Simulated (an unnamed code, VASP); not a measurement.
# GaP: VASP beside the unnamed code, part 2 of 2

Aim: how closely do two programs agree when they are given the same cell, functional and k mesh? The cell is taken from a series of runs on this material, whose earlier steps may have relaxed, scaled, displaced or heated it; both programs get it as it stands.

VASP 6.6.1 and the unnamed code.

So far: Starting point; the unnamed code: zone-centre phonons, PBE.

## (3) VASP: zone-centre phonons, PBE

Level of this step: PBE; plane waves and PAW (P, Ga_d) (VASP).

The same cell, functional and mesh now go to VASP, with its own data sets.

Lines of VASP's logs that name or quote its potential files are left out.

INCAR

```
SYSTEM = GaP
PREC = Accurate
ENCUT = 500
EDIFF = 1E-08
NELM = 120
ISMEAR = 0
SIGMA = 0.01
LREAL = .FALSE.
ALGO = Normal
GGA = PE
NBANDS = 15
LORBIT = 11
LWAVE = .FALSE.
LCHARG = .FALSE.
ISIF = 2
IBRION = 8
LEPSILON = .TRUE.
LASPH = .TRUE.
GGA_COMPAT = .FALSE.
EFERMI = MIDGAP
KPAR = 2
```

POSCAR

```
GaP
1.0
    0.0000000000      2.7303771464      2.8358577338
    2.7303771464      0.0000000000      2.8358577338
    2.7303771464      2.7303771464      0.0000000000
P Ga
1 1
Direct
    0.7500000000      0.7500000000      0.7500000000
    0.0000000000      0.0000000000      0.0000000000
```

KPOINTS

```
Automatic mesh
0
Gamma
12 12 12
0 0 0
```

PAW data sets: P and Ga_d (PBE family, release 64).

The run is started by

```sh
mpirun -np 2 vasp_std
```

Numbers of over 12 decimals in the logs are rounded to 6 here.

Log:

```text
[banner, memory and clock lines left out]
running    2 mpi-ranks, on    1 nodes
 distrk:  each k-point on    1 cores,    2 groups
 distr:  one band on    1 cores,    1 groups

 POSCAR found type information on POSCAR P Ga
 POSCAR found :  2 types and       2 ions
 LDA part: xc-table for (Slater+PW92), standard interpolation
 POSCAR, INCAR and KPOINTS ok, starting setup
 FFT: planning ... GRIDC
 FFT: planning ... GRID_SOFT
 FFT: planning ... GRID
 WAVECAR not read
 entering main loop
       N       E                     dE             d eps       ncg     rms          rms(c)
DAV:   1     0.787550367347E+02    0.78755E+02   -0.88227E+03  5025   0.165E+03
DAV:   2    -0.328631033770E+01   -0.82041E+02   -0.78452E+02  5541   0.311E+02
DAV:   3    -0.926889249952E+01   -0.59826E+01   -0.59609E+01  6052   0.671E+01
DAV:   4    -0.937150659341E+01   -0.10261E+00   -0.10257E+00  6256   0.963E+00
DAV:   5    -0.937365936850E+01   -0.21528E-02   -0.21527E-02  6373   0.119E+00    0.405E+00
DAV:   6    -0.913940061012E+01    0.23426E+00   -0.39969E-01  7600   0.106E+01    0.265E+00
DAV:   7    -0.911575023370E+01    0.23650E-01   -0.90625E-02  6464   0.204E+00    0.108E+00
DAV:   8    -0.911607625672E+01   -0.32602E-03   -0.13015E-02  6111   0.144E+00    0.158E-01
DAV:   9    -0.911647539006E+01   -0.39913E-03   -0.13584E-03  6201   0.552E-01    0.874E-02
DAV:  10    -0.911654828849E+01   -0.72898E-04   -0.11263E-04  7541   0.107E-01    0.439E-02
DAV:  11    -0.911662312048E+01   -0.74832E-04   -0.10767E-04  5618   0.909E-02    0.562E-03
DAV:  12    -0.911662267311E+01    0.44737E-06   -0.33144E-06  6249   0.248E-02    0.241E-03
DAV:  13    -0.911662299950E+01   -0.32639E-06   -0.93714E-07  6088   0.847E-03    0.186E-03
DAV:  14    -0.911662302051E+01   -0.21011E-07   -0.38613E-08  6403   0.154E-03    0.147E-03
DAV:  15    -0.911662302282E+01   -0.23092E-08   -0.26653E-09  4566   0.407E-04
   1 F= -.91166230E+01 E0= -.91166230E+01  d E =0.000000E+00
 Linear response reoptimize wavefunctions to high precision
DAV:   1    -0.911662301647E+01    0.63510E-08   -0.19661E-09  5420   0.397E-04
DAV:   2    -0.911662301651E+01   -0.39108E-10   -0.23507E-10  3320   0.118E-04
 Linear response G [H, r] |phi>, progress :
  Direction:   1
       N       E                     dE             d eps       ncg     rms
RMM:   1    -0.390920859964E+02   -0.39092E+02    0.17944E+02  5694   0.225E+02
RMM:   2    -0.472008376049E+02   -0.81088E+01   -0.21565E+01 10225   0.338E+01
RMM:   3    -0.480825297002E+02   -0.88169E+00   -0.19233E+00 10195   0.822E+00
RMM:   4    -0.481375027316E+02   -0.54973E-01   -0.37751E-01 10658   0.224E+00
RMM:   5    -0.481161823267E+02    0.21320E-01   -0.23506E-02 10717   0.596E-01
RMM:   6    -0.481129719859E+02    0.32103E-02    0.18240E-02 10890   0.198E-01
RMM:   7    -0.481143460483E+02   -0.13741E-02    0.55290E-03 10900   0.727E-02
RMM:   8    -0.481149956342E+02   -0.64959E-03   -0.81353E-04 11009   0.295E-02
RMM:   9    -0.481149290909E+02    0.66543E-04   -0.11486E-04 10931   0.130E-02
RMM:  10    -0.481149195730E+02    0.95178E-05   -0.12299E-05 10794   0.625E-03
RMM:  11    -0.481149313642E+02   -0.11791E-04   -0.12850E-04  9758   0.338E-03
RMM:  12    -0.481149166951E+02    0.14669E-04    0.18862E-05  8317   0.205E-03
RMM:  13    -0.481149153971E+02    0.12981E-05    0.31925E-05  6870   0.151E-03
RMM:  14    -0.481149151719E+02    0.22520E-06    0.34127E-05  5885   0.123E-03
RMM:  15    -0.481149151646E+02    0.72550E-08    0.34549E-05  5398   0.112E-03
RMM:  16    -0.481149152072E+02   -0.42621E-07    0.34686E-05  5199   0.106E-03
RMM:  17    -0.481149149597E+02    0.24751E-06    0.35732E-05  4997   0.106E-03
RMM:  18    -0.481149132077E+02    0.17520E-05    0.59806E-05  4799   0.102E-03
RMM:  19    -0.481149164705E+02   -0.32628E-05    0.19699E-05  4587   0.102E-03
 Linear response G [H, r] |phi>, progress :
  Direction:   2
       N       E                     dE             d eps       ncg     rms
RMM:   1    -0.370968356913E+02   -0.37097E+02    0.17881E+02  5710   0.222E+02
RMM:   2    -0.430234289617E+02   -0.59266E+01   -0.19675E+01 10130   0.327E+01
RMM:   3    -0.439672600477E+02   -0.94383E+00   -0.21880E+00 10139   0.804E+00
RMM:   4    -0.439767430294E+02   -0.94830E-02   -0.29222E-01 10602   0.227E+00
RMM:   5    -0.439437444866E+02    0.32999E-01    0.18585E-01 10717   0.614E-01
RMM:   6    -0.439740870613E+02   -0.30343E-01   -0.10657E-01 10881   0.206E-01
RMM:   7    -0.439624249127E+02    0.11662E-01    0.11186E-02 10883   0.761E-02
RMM:   8    -0.439643464486E+02   -0.19215E-02   -0.78349E-03 11011   0.313E-02
RMM:   9    -0.439634953584E+02    0.85109E-03    0.71578E-04 10898   0.138E-02
RMM:  10    -0.439636236032E+02   -0.12824E-03   -0.55907E-04 10792   0.654E-03
RMM:  11    -0.439635548737E+02    0.68730E-04    0.13216E-04  9801   0.334E-03
RMM:  12    -0.439635720161E+02   -0.17142E-04   -0.37971E-05  8463   0.186E-03
[...]
RMM:  10    -0.125139941671E+01   -0.49410E-05   -0.90225E-07 30340   0.219E-03    0.308E-04
RMM:  11    -0.125138903245E+01    0.10384E-04   -0.31202E-08 29535   0.969E-04    0.120E-04
RMM:  12    -0.125138708162E+01    0.19508E-05   -0.10430E-07 27676   0.381E-04    0.536E-05
RMM:  13    -0.125138638373E+01    0.69789E-06    0.10781E-08 16716   0.161E-04    0.749E-06
[...]
RMM:  14    -0.128590896303E+01    0.81490E-06    0.22897E-08  7302   0.799E-05    0.130E-05
RMM:  15    -0.128590863591E+01    0.32712E-06    0.72066E-10  5772   0.584E-05    0.156E-05
RMM:  16    -0.128590885507E+01   -0.21917E-06   -0.19550E-11  4665   0.447E-05    0.336E-06
 change of polarisation eV/A/(eV/A) component  3 :     0.870     0.174     2.374
 dielectric tensor                  component  3 :     3.724     0.744    11.159
 Linear response DOF=           4
 Linear response progress:
  Degree of freedom:   1/  4
       N       E                     dE             d eps       ncg     rms          rms(c)
RMM:   1    -0.509528413050E-01   -0.50953E-01    0.56113E-03 33006   0.169E+00
RMM:   2    -0.472145556737E-01    0.37383E-02   -0.55728E-03 26049   0.494E-01    0.113E-01
RMM:   3    -0.473037906669E-01   -0.89235E-04   -0.41190E-04 28941   0.156E-01    0.565E-02
RMM:   4    -0.476457151593E-01   -0.34192E-03   -0.59725E-05 28447   0.592E-02    0.111E-02
RMM:   5    -0.476812945406E-01   -0.35579E-04   -0.70197E-06 30261   0.208E-02    0.704E-03
RMM:   6    -0.476641770988E-01    0.17117E-04   -0.14792E-06 28388   0.793E-03    0.368E-03
RMM:   7    -0.476641608315E-01    0.16267E-07   -0.26082E-07 29754   0.313E-03    0.554E-04
RMM:   8    -0.476620917362E-01    0.20691E-05   -0.28560E-08 28980   0.996E-04    0.164E-04
RMM:   9    -0.476614807121E-01    0.61102E-06   -0.30676E-09 29579   0.350E-04    0.384E-05
RMM:  10    -0.476616387023E-01   -0.15799E-06    0.13511E-09 28934   0.120E-04    0.819E-06
RMM:  11    -0.476616872901E-01   -0.48588E-07    0.16296E-09 29220   0.511E-05    0.634E-06
RMM:  12    -0.476616690048E-01    0.18285E-07    0.28649E-09 29716   0.224E-05    0.778E-07
RMM:  13    -0.476616704700E-01   -0.14651E-08    0.27701E-09 26272   0.105E-05    0.105E-06
 first order change of Fermi-energy   0.73178E-04
 force on displaced ion       1 direction 1 :  -8.972   0.000  -0.000
 Born effective charge ion    1 direction 1 :  -2.199   0.000   0.000
 Linear response progress:
  Degree of freedom:   2/  4
       N       E                     dE             d eps       ncg     rms          rms(c)
RMM:   1    -0.511733667872E-01   -0.51173E-01    0.82609E-03 18935   0.173E+00
RMM:   2    -0.475037600695E-01    0.36696E-02   -0.56461E-03 15338   0.489E-01    0.117E-01
RMM:   3    -0.476278404978E-01   -0.12408E-03   -0.41662E-04 16815   0.155E-01    0.588E-02
RMM:   4    -0.479973564294E-01   -0.36952E-03   -0.64053E-05 16696   0.604E-02    0.115E-02
RMM:   5    -0.480330566561E-01   -0.35700E-04   -0.77889E-06 17710   0.216E-02    0.700E-03
RMM:   6    -0.480145704819E-01    0.18486E-04   -0.14252E-06 16471   0.783E-03    0.409E-03
RMM:   7    -0.480134170514E-01    0.11534E-05   -0.24867E-07 17228   0.310E-03    0.161E-04
RMM:   8    -0.480113216058E-01    0.20954E-05   -0.27075E-08 17024   0.928E-04    0.179E-04
RMM:   9    -0.480108810495E-01    0.44056E-06   -0.39400E-09 17133   0.314E-04    0.330E-05
RMM:  10    -0.480109772219E-01   -0.96172E-07   -0.29632E-10 17163   0.112E-04    0.642E-06
RMM:  11    -0.480109910577E-01   -0.13836E-07   -0.27406E-10 17180   0.442E-05    0.611E-06
RMM:  12    -0.480109978194E-01   -0.67617E-08   -0.39607E-11 17040   0.194E-05    0.550E-07
 first order change of Fermi-energy  -0.14263E+01
 force on displaced ion       1 direction 3 :   0.000   0.000  -8.980
 Born effective charge ion    1 direction 3 :   0.000   0.000  -2.372
 Linear response progress:
  Degree of freedom:   3/  4
       N       E                     dE             d eps       ncg     rms          rms(c)
RMM:   1    -0.163910492672E+00   -0.16391E+00    0.84301E-02 18000   0.808E+00
RMM:   2    -0.162690732263E+00    0.12198E-02   -0.26091E-02 27723   0.140E+00    0.501E-02
RMM:   3    -0.162959916386E+00   -0.26918E-03   -0.37765E-03 29007   0.422E-01    0.370E-02
RMM:   4    -0.162767316196E+00    0.19260E-03   -0.15530E-03 30432   0.178E-01    0.141E-02
RMM:   5    -0.162739219845E+00    0.28096E-04   -0.47813E-05 30626   0.459E-02    0.529E-03
RMM:   6    -0.162746984389E+00   -0.77645E-05   -0.59352E-06 29653   0.173E-02    0.797E-04
RMM:   7    -0.162751842929E+00   -0.48585E-05   -0.17462E-06 30202   0.708E-03    0.171E-04
RMM:   8    -0.162752237903E+00   -0.39497E-06   -0.35849E-07 30552   0.295E-03    0.682E-05
RMM:   9    -0.162752488443E+00   -0.25054E-06   -0.25207E-07 29717   0.122E-03    0.181E-05
RMM:  10    -0.162752407326E+00    0.81117E-07   -0.18203E-07 30878   0.556E-04    0.104E-05
RMM:  11    -0.162752440861E+00   -0.33535E-07    0.31406E-08 29532   0.248E-04    0.425E-06
RMM:  12    -0.162752427677E+00    0.13184E-07   -0.10363E-08 30762   0.119E-04    0.286E-06
RMM:  13    -0.162752423679E+00    0.39984E-08    0.12827E-08 30725   0.583E-05    0.234E-06
 first order change of Fermi-energy  -0.26265E-04
 force on displaced ion       2 direction 1 :  -8.982   0.000  -0.000
 Born effective charge ion    2 direction 1 :   2.185   0.000   0.000
 Linear response progress:
  Degree of freedom:   4/  4
       N       E                     dE             d eps       ncg     rms          rms(c)
RMM:   1    -0.164404781926E+00   -0.16440E+00    0.59677E-02 10589   0.788E+00
RMM:   2    -0.163058006190E+00    0.13468E-02   -0.26066E-02 16036   0.136E+00    0.512E-02
RMM:   3    -0.163224032571E+00   -0.16603E-03   -0.33887E-03 16938   0.406E-01    0.396E-02
RMM:   4    -0.163021225152E+00    0.20281E-03   -0.96555E-04 17627   0.160E-01    0.133E-02
RMM:   5    -0.163019890539E+00    0.13346E-05   -0.44517E-05 17833   0.427E-02    0.474E-03
RMM:   6    -0.163027145094E+00   -0.72546E-05   -0.50057E-06 17140   0.159E-02    0.843E-04
RMM:   7    -0.163032816551E+00   -0.56715E-05   -0.26353E-06 17591   0.662E-03    0.170E-04
RMM:   8    -0.163032542418E+00    0.27413E-06   -0.77373E-07 17403   0.270E-03    0.541E-05
RMM:   9    -0.163032165664E+00    0.37675E-06   -0.12591E-07 17620   0.114E-03    0.205E-05
RMM:  10    -0.163032267957E+00   -0.10229E-06   -0.10130E-07 17516   0.508E-04    0.901E-06
RMM:  11    -0.163032279419E+00   -0.11462E-07   -0.21054E-08 17712   0.234E-04    0.363E-06
RMM:  12    -0.163032266611E+00    0.12808E-07   -0.24854E-08 18057   0.110E-04    0.327E-06
RMM:  13    -0.163032263891E+00    0.27206E-08   -0.12557E-08 17578   0.538E-05    0.131E-06
 first order change of Fermi-energy   0.14271E+01
 force on displaced ion       2 direction 3 :   0.000   0.000  -8.990
 Born effective charge ion    2 direction 3 :   0.000   0.000   2.360
 Born effective charges drift removed
 Linear response finished
```

OUTCAR, selected parts (step 3):

```text
ion  position               nearest neighbor table
   1  0.750  0.750  0.750-   2 2.40   2 2.40   2 2.40   2 2.40
   2  0.000  0.000  0.000-   1 2.40   1 2.40   1 2.40   1 2.40

  LATTYP: Found a body centered tetragonal cell.
 ALAT       =     3.8613363908
 C/A-ratio  =     1.4688478013

 Subroutine GETGRP returns: Found  8 space group operations
 (whereof  8 operations were pure point group operations)

The static configuration has the point symmetry D_2d.

 Found    163 irreducible k-points:

   k-points           NKPTS =    163   k-points in BZ     NKDIM =    163   number of bands    NBANDS=     15

   dimension x,y,z NGX =    30 NGY =   30 NGZ =   28
   dimension x,y,z NGXF=    60 NGYF=   60 NGZF=   56

   ENCUT  =  500.0 eV  36.75 Ry    6.06 a.u.   7.18  7.18  7.04*2*pi/ulx,y,z

   NELECT =      18.0000    total number of electrons

 k-points in reciprocal lattice and weights: Automatic mesh
   0.00000000  0.00000000  0.00000000       0.001
   0.08333333  0.00000000  0.00000000       0.005
   0.16666667  0.00000000  0.00000000       0.005
   0.25000000  0.00000000  0.00000000       0.005
   0.33333333  0.00000000  0.00000000       0.005
   0.41666667  0.00000000  0.00000000       0.005
   0.50000000  0.00000000  0.00000000       0.002
   0.08333333  0.08333333  0.00000000       0.001
   0.16666667  0.08333333  0.00000000       0.005
[...]
-0.33333333  0.16666667  0.50000000       0.002
  -0.25000000  0.25000000  0.50000000       0.001

 average (electrostatic) potential at core
       1 -83.8133       2 -65.7771

  Total       -0.0077193     -0.0077193     -0.7804984      0.0000000     -0.0000000      0.0000000
  in kB       -0.2925001     -0.2925001    -29.5748737      0.0000000     -0.0000000      0.0000000
  external PRESSURE =     -10.0532913 kB  Pullay stress =       0.0000000 kB

  energy-cutoff  :      500.00
  volume of cell :       42.28
      direct lattice vectors                 reciprocal lattice vectors
     0.000000000  2.730377146  2.835857734    -0.183124885  0.183124885  0.176313499
     2.730377146  0.000000000  2.835857734     0.183124885 -0.183124885  0.176313499
     2.730377146  2.730377146  0.000000000     0.183124885  0.183124885 -0.176313499

 POSITION                                       TOTAL-FORCE (eV/Angst)
 -----------------------------------------------------------------------------------
      4.09557      4.09557      4.25379        -0.000000     -0.000000     -0.000000
      0.00000      0.00000      0.00000         0.000000      0.000000      0.000000
 -----------------------------------------------------------------------------------
    total drift:                               -0.000003     -0.000003     -0.000006

 MACROSCOPIC STATIC DIELECTRIC TENSOR (including local field effects in DFT)
 ------------------------------------------------------
          10.878834     0.000000     0.000000
           0.000000    10.878834     0.000000
           0.000000    -0.000000    11.159210
 ------------------------------------------------------

 PIEZOELECTRIC TENSOR (including local field effects)  for field in x, y, z        (C/m^2)
          XX          YY          ZZ          XY          YZ          ZX
  --------------------------------------------------------------------------------
  x     0.00000     0.00000     0.00000     0.00000     0.83614     0.00000
  y     0.00000    -0.00000     0.00000     0.00000     0.00000     0.83614
  z     0.00000     0.00000     0.00000     0.78235     0.00000     0.00000

 BORN EFFECTIVE CHARGES (including local field effects) (in |e|, cummulative output)
 ---------------------------------------------------------------------------------
 ion    1
    1    -2.19342     0.00000     0.00000
    2     0.00000    -2.19342     0.00000
    3     0.00000     0.00000    -2.36608
 ion    2
    1     2.19342     0.00000     0.00000
    2     0.00000     2.19342     0.00000
    3     0.00000     0.00000     2.36608

 Eigenvectors and eigenvalues of the dynamical matrix
 ----------------------------------------------------

   1 f  =   10.117735 THz    63.571602 2PiTHz  337.491302 cm-1    41.843570 meV
             X         Y         Z           dx          dy          dz
      4.095566  4.095566  4.253787     0.000000    0.000000    0.831955
      0.000000  0.000000  0.000000     0.000000    0.000000   -0.554843

   2 f  =   10.113366 THz    63.544150 2PiTHz  337.345563 cm-1    41.825500 meV
             X         Y         Z           dx          dy          dz
      4.095566  4.095566  4.253787     0.831963    0.000000    0.000000
      0.000000  0.000000  0.000000    -0.554831    0.000000    0.000000

   3 f  =   10.113366 THz    63.544150 2PiTHz  337.345563 cm-1    41.825500 meV
             X         Y         Z           dx          dy          dz
      4.095566  4.095566  4.253787     0.000000    0.831963    0.000000
      0.000000  0.000000  0.000000     0.000000   -0.554831    0.000000

   4 f/i=    0.002643 THz     0.016604 2PiTHz    0.088149 cm-1     0.010929 meV
             X         Y         Z           dx          dy          dz
      4.095566  4.095566  4.253787    -0.554831    0.000000    0.000000
      0.000000  0.000000  0.000000    -0.831963    0.000000    0.000000

   5 f/i=    0.002643 THz     0.016604 2PiTHz    0.088149 cm-1     0.010929 meV
             X         Y         Z           dx          dy          dz
      4.095566  4.095566  4.253787     0.000000   -0.554831    0.000000
      0.000000  0.000000  0.000000     0.000000   -0.831963    0.000000

   6 f/i=    0.002794 THz     0.017552 2PiTHz    0.093181 cm-1     0.011553 meV
             X         Y         Z           dx          dy          dz
      4.095566  4.095566  4.253787     0.000000    0.000000   -0.554843
      0.000000  0.000000  0.000000     0.000000    0.000000   -0.831955

 MACROSCOPIC STATIC DIELECTRIC TENSOR IONIC CONTRIBUTION
 ------------------------------------------------------
           2.293557     0.000000     0.000000
           0.000000     2.293557     0.000000
           0.000000     0.000000     2.666516
 ------------------------------------------------------

 ELASTIC MODULI CONTR FROM IONIC RELAXATION (kBar)
 Direction    XX          YY          ZZ          XY          YZ          ZX
 --------------------------------------------------------------------------------
 XX           0.0000      0.0000      0.0000      0.0000      0.0000      0.0000
 YY           0.0000      0.0000      0.0000      0.0000      0.0000      0.0000
 ZZ           0.0000      0.0000      0.0000      0.0000      0.0000      0.0000
 XY           0.0000      0.0000      0.0000   -141.3926      0.0000      0.0000
 YZ           0.0000      0.0000      0.0000      0.0000   -148.1625      0.0000
 ZX           0.0000      0.0000      0.0000      0.0000      0.0000   -131.2354
 --------------------------------------------------------------------------------

 PIEZOELECTRIC TENSOR IONIC CONTR  for field in x, y, z        (C/m^2)
          XX          YY          ZZ          XY          YZ          ZX
  --------------------------------------------------------------------------------
  x     0.00000     0.00000     0.00000     0.00000    -0.54852     0.00000
  y     0.00000     0.00000     0.00000     0.00000     0.00000    -0.51624
  z     0.00000     0.00000     0.00000    -0.57777     0.00000     0.00000
```

## (4) Side by side

Known differences besides the potentials themselves: fixed occupations in the unnamed code, narrow Gaussian smearing in VASP; VASP's response is taken on the typed mesh, the unnamed code refines its own for the field response alone; the cutoff is 420 eV in the unnamed code and 500 eV in VASP. Total energies have different zeros and are not compared.

The two programs side by side:

| quantity | unnamed code | VASP | difference |
| --- | --- | --- | --- |
| ε∞ xx | 10.69 | 10.88 | -1.74 % |
| ε∞ yy | 10.69 | 10.88 | -1.74 % |
| ε∞ zz | 11.03 | 11.16 | -1.17 % |
| Born charge of P1 (mean of the diagonal) (e) | -2.22 | -2.25 | +0.03 |
| Born charge of Ga2 (mean of the diagonal) (e) | 2.22 | 2.25 | -0.03 |
| optical mode 1 to 2 (cm⁻¹) | 338.4 | 337.3 | +0.31 % |
| optical mode 3 (cm⁻¹) | 338.8 | 337.5 | +0.37 % |

Modes are paired by rising frequency, not by their patterns, so a pair may set unlike modes beside each other; they are those without the splitting of longitudinal modes.

## (5) What came out

| Item | Value |
| --- | --- |
| r.m.s. difference of the optical zone-centre modes, each program's sorted by frequency (zone-centre phonons, PBE) | 1.1 cm⁻¹ |
| difference in ε∞ xx (zone-centre phonons, PBE) | -1.7 % |

**Reading.** The r.m.s. difference of the optical zone-centre modes, each program's sorted by frequency is 1.1 cm⁻¹ (zone-centre phonons, PBE). Among the rows given in per cent, the largest difference of the zone-centre phonons, PBE pair is in ε∞ xx, -1.7 %. Such differences can come from data sets, numerical settings and the points named under the comparisons, not from the functional's error against experiment.

[Lines on the potential files, build, host, timing and source positions are cut from VASP's logs without a mark.]

[Logs are printed without paths, hosts, clocks, repeated set-up lines and the standing remarks that a program may print on its own settings, such as how far it seeks lower states.]

[Hosts, paths, dates, database ids (printed as entryN), source tags and the programs' standing remarks are cut or masked in the printed files.]

[VASP runs that did not converge can be left out without a line of their own.]
